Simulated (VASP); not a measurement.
# K3Na (Pm-3m) in VASP: notebook, part 2 of 3

VASP 6.6.1. The steps go on from the part before.

**3. Single point, PBEsol**

This run uses another cell than the first one, of 62.01 Å³/atom.

Contents of INCAR:

```
ALGO = Normal
EDIFF = 1E-7
ENCUT = 520
GGA = PS
ISIF = 2
ISMEAR = 1
LASPH = True
LCHARG = False
LREAL = False
LWAVE = False
NBANDS = 25
NELM = 60
PREC = Accurate
SIGMA = 0.2
```

Contents of KPOINTS:

```
k-points
0
Gamma
  4 4 4
```

Contents of POSCAR:

```
K3Na
1.0
    6.2832405152      0.0000000000      0.0000000000
    0.0000000000      6.2832405152      0.0000000000
    0.0000000000      0.0000000000      6.2832405152
K Na
3 1
Direct
    0.0000000000      0.5000000000      0.5000000000
    0.5000000000      0.0000000000      0.5000000000
    0.5000000000      0.5000000000      0.0000000000
    0.0000000000      0.0000000000      0.0000000000
```

Potentials or basis: VASP PAW PBE potentials, release 64 (K_sv, Na_pv).

Run with:

```console
$ cat potpaw_PBE.64/K_sv/POTCAR potpaw_PBE.64/Na_pv/POTCAR > POTCAR
$ mpirun -np 1 vasp_std > vasp.out
```

OUTCAR:

```text
EDIFF = 1E-7
   ENCUT = 520
   GGA = PS
   ISIF = 2
   ISMEAR = 1
   LASPH = True
   LREAL = False
   NELM = 60
   PREC = Accurate

 ion  position               nearest neighbor table
   1  0.000  0.500  0.500-
   2  0.500  0.000  0.500-
   3  0.500  0.500  0.000-
   4  0.000  0.000  0.000-

  LATTYP: Found a simple cubic cell.
 ALAT       =     6.2832405152

  Lattice vectors:

 A1 = (   6.2832405152,   0.0000000000,   0.0000000000)
 A2 = (   0.0000000000,   6.2832405152,   0.0000000000)
 A3 = (   0.0000000000,   0.0000000000,   6.2832405152)

Analysis of symmetry for initial positions (statically):
=====================================================================
 Subroutine PRICEL returns:
 Original cell was already a primitive cell.

 Routine SETGRP: Setting up the symmetry group for a
 simple cubic supercell.

 Subroutine GETGRP returns: Found 48 space group operations
 (whereof 48 operations were pure point group operations)
 out of a pool of 48 trial point group operations.

The static configuration has the point symmetry O_h .

Analysis of symmetry for dynamics (positions and initial velocities):
=====================================================================
 Subroutine PRICEL returns:
 Original cell was already a primitive cell.

 Routine SETGRP: Setting up the symmetry group for a
 simple cubic supercell.

 Subroutine GETGRP returns: Found 48 space group operations
 (whereof 48 operations were pure point group operations)
[... 100 lines left out ...]
   TEBEG  =    0.0;   TEEND  =   0.0 temperature during run
   PSTRESS=    0.0 pullay stress
   NELECT =      34.0000    total number of electrons
   NUPDOWN=      -1.0000    fix difference up-down
   EMIN   =  10.00;   EMAX   =-10.00  energy-range for DOS
   EFERMI =   0.00;   METHOD = LEGACY
   ISMEAR =     1;   SIGMA  =   0.20  broadening in eV -4-tet -1-fermi 0-gaus
   EFERMI_NEDOS =   21; number of points for ismear=-14 and -15
   IALGO  =     38    algorithm
   IMIX   =      4    mixing-type and parameters
     AMIX     =   0.40;   BMIX     =  1.00
     AMIX_MAG =   1.60;   BMIX_MAG =  1.00
  volume/ion in A,a.u.               =      62.01       418.49
  Fermi-wavevector in a.u.,A,eV,Ry     =   0.844081  1.595082  9.693780  0.712473
  Thomas-Fermi vector in A             =   1.959052
   LORBIT       =      0    0 simple, 1 ext, 2 COOP (PROOUT), +10 PAW based schemes
   GGA     = PS    functional components
   LHFCALC =     F    Hartree Fock is set to
   AEXX    =    0.0000 exact exchange contribution
   IVDW    =     0    specifies the selected vdW correction
   LEPSILON=     F    determine dielectric tensor
   LRPA    =     F    only Hartree local field effects (RPA)
 non-spin polarized calculation
 Methfessel and Paxton  Order N= 1 SIGMA  =   0.20
  energy-cutoff  :      520.00
  volume of cell :      248.06
 maximum number of plane-waves:      6704
 NGX is ok and might be reduce to    48
   NGX = 23   NGY = 23   NGZ = 23

 number of electron      34.0000007 magnetization

 Free energy of the ion-electron system (eV)
  ---------------------------------------------------
  ext. energy  EPLUGINS =         0.00000000
  ---------------------------------------------------
  free energy    TOTEN  =        -4.68183369 eV

  energy without entropy =       -4.66714940  energy(sigma->0) =       -4.67693893

 E-fermi :  -0.0401     XC(G=0):  -5.9271

 val. band max:       -0.0652536477   @ k =   0.2500   0.2500   0.0000
 cond. band min:      -0.0337257526   @ k =   0.5000   0.5000   0.2500
 fundamental gap:      0.0315278951
 Fermi energy:        -0.0401381278

 k-point     1 :       0.0000    0.0000    0.0000
  band No.  band energies     occupation
      1     -31.9499      2.00000
      2     -31.9414      2.00000
      3     -31.9414      2.00000
      4     -25.0690      2.00000
      5     -25.0690      2.00000
      6     -25.0690      2.00000
[... 269 lines left out ...]
     24       4.2124      0.00000
     25       4.2126      0.00000

------------------------ aborting loop because EDIFF is reached ----------------------------------------

  FORCE on cell =-STRESS in cart. coord.  units (eV):
  Direction    XX          YY          ZZ          XY          YZ          ZX
  --------------------------------------------------------------------------------------
  -------------------------------------------------------------------------------------
  Total       -0.0713995     -0.0713995     -0.0713995      0.0000000      0.0000000     -0.0000000
  in kB       -0.4611634     -0.4611634     -0.4611634      0.0000000      0.0000000     -0.0000000
  external PRESSURE =      -0.4611634 kB  Pullay stress =       0.0000000 kB

 VOLUME and BASIS-vectors are now :
 -----------------------------------------------------------------------------
  energy-cutoff  :      520.00
  volume of cell :      248.06
      direct lattice vectors                 reciprocal lattice vectors
     6.283240515  0.000000000  0.000000000     0.159153545  0.000000000  0.000000000
     0.000000000  6.283240515  0.000000000     0.000000000  0.159153545  0.000000000
     0.000000000  0.000000000  6.283240515     0.000000000  0.000000000  0.159153545

 POSITION                                       TOTAL-FORCE (eV/Angst)
 -----------------------------------------------------------------------------------
      0.00000      3.14162      3.14162         0.000000      0.000000      0.000000
      3.14162      0.00000      3.14162         0.000000      0.000000      0.000000
      3.14162      3.14162      0.00000         0.000000      0.000000      0.000000
      0.00000      0.00000      0.00000         0.000000      0.000000      0.000000
 -----------------------------------------------------------------------------------
    total drift:                                0.000000     -0.000000     -0.000000

  FREE ENERGIE OF THE ION-ELECTRON SYSTEM (eV)
  ---------------------------------------------------
  free  energy   TOTEN  =        -4.6818336918 eV

  energy  without entropy=       -4.6671494016  energy(sigma->0) =       -4.67693893
```

OSZICAR:

```text
N       E                     dE             d eps       ncg     rms          rms(c)
DAV:   1     0.252322341935E+03    0.25232E+03   -0.15087E+04   540   0.112E+03
DAV:   2     0.155095311862E+02   -0.23681E+03   -0.23165E+03   536   0.328E+02
DAV:   3    -0.361673132591E+01   -0.19126E+02   -0.18822E+02   782   0.796E+01
DAV:   4    -0.464850696076E+01   -0.10318E+01   -0.10231E+01   743   0.159E+01
DAV:   5    -0.469587364832E+01   -0.47367E-01   -0.47359E-01   815   0.231E+00    0.383E+00
DAV:   6    -0.468516215963E+01    0.10711E-01   -0.18037E-02   638   0.912E-01    0.252E+00
DAV:   7    -0.468190935789E+01    0.32528E-02   -0.34772E-02   821   0.954E-01    0.232E-01
DAV:   8    -0.468180732037E+01    0.10204E-03   -0.57489E-03   676   0.524E-01    0.632E-02
DAV:   9    -0.468182269147E+01   -0.15371E-04   -0.28718E-04   815   0.115E-01    0.238E-02
DAV:  10    -0.468183451726E+01   -0.11826E-04   -0.17484E-05   699   0.309E-02    0.742E-03
DAV:  11    -0.468183387034E+01    0.64692E-06   -0.21886E-06   767   0.106E-02    0.358E-03
DAV:  12    -0.468183361619E+01    0.25415E-06   -0.11400E-07   483   0.247E-03    0.684E-04
DAV:  13    -0.468183372516E+01   -0.10897E-06   -0.21259E-08   386   0.129E-03    0.173E-04
DAV:  14    -0.468183369176E+01    0.33401E-07   -0.40137E-09   359   0.426E-04
   1 F= -.46818337E+01 E0= -.46769389E+01  d E =-.146843E-01
```

Run time: 27 s. Hardware: 1 thread of Intel Xeon 6975P-C (Granite Rapids), shared host; peak memory 0.31 GiB.

What came out:

| Property | Result |
| --- | --- |
| Free energy | -4.6818 eV |
| Pressure | 0.0 GPa |
| Band gap on the k mesh | zero (bands 17 and 18 overlap by 0.98 eV) |

Caveat: the PAW data sets were made with another functional, which shifts forces and pressure a little.

(Part 2 of 3 ends here.)

The gap in the log of VASP goes by the Fermi energy; the results here count the filled bands.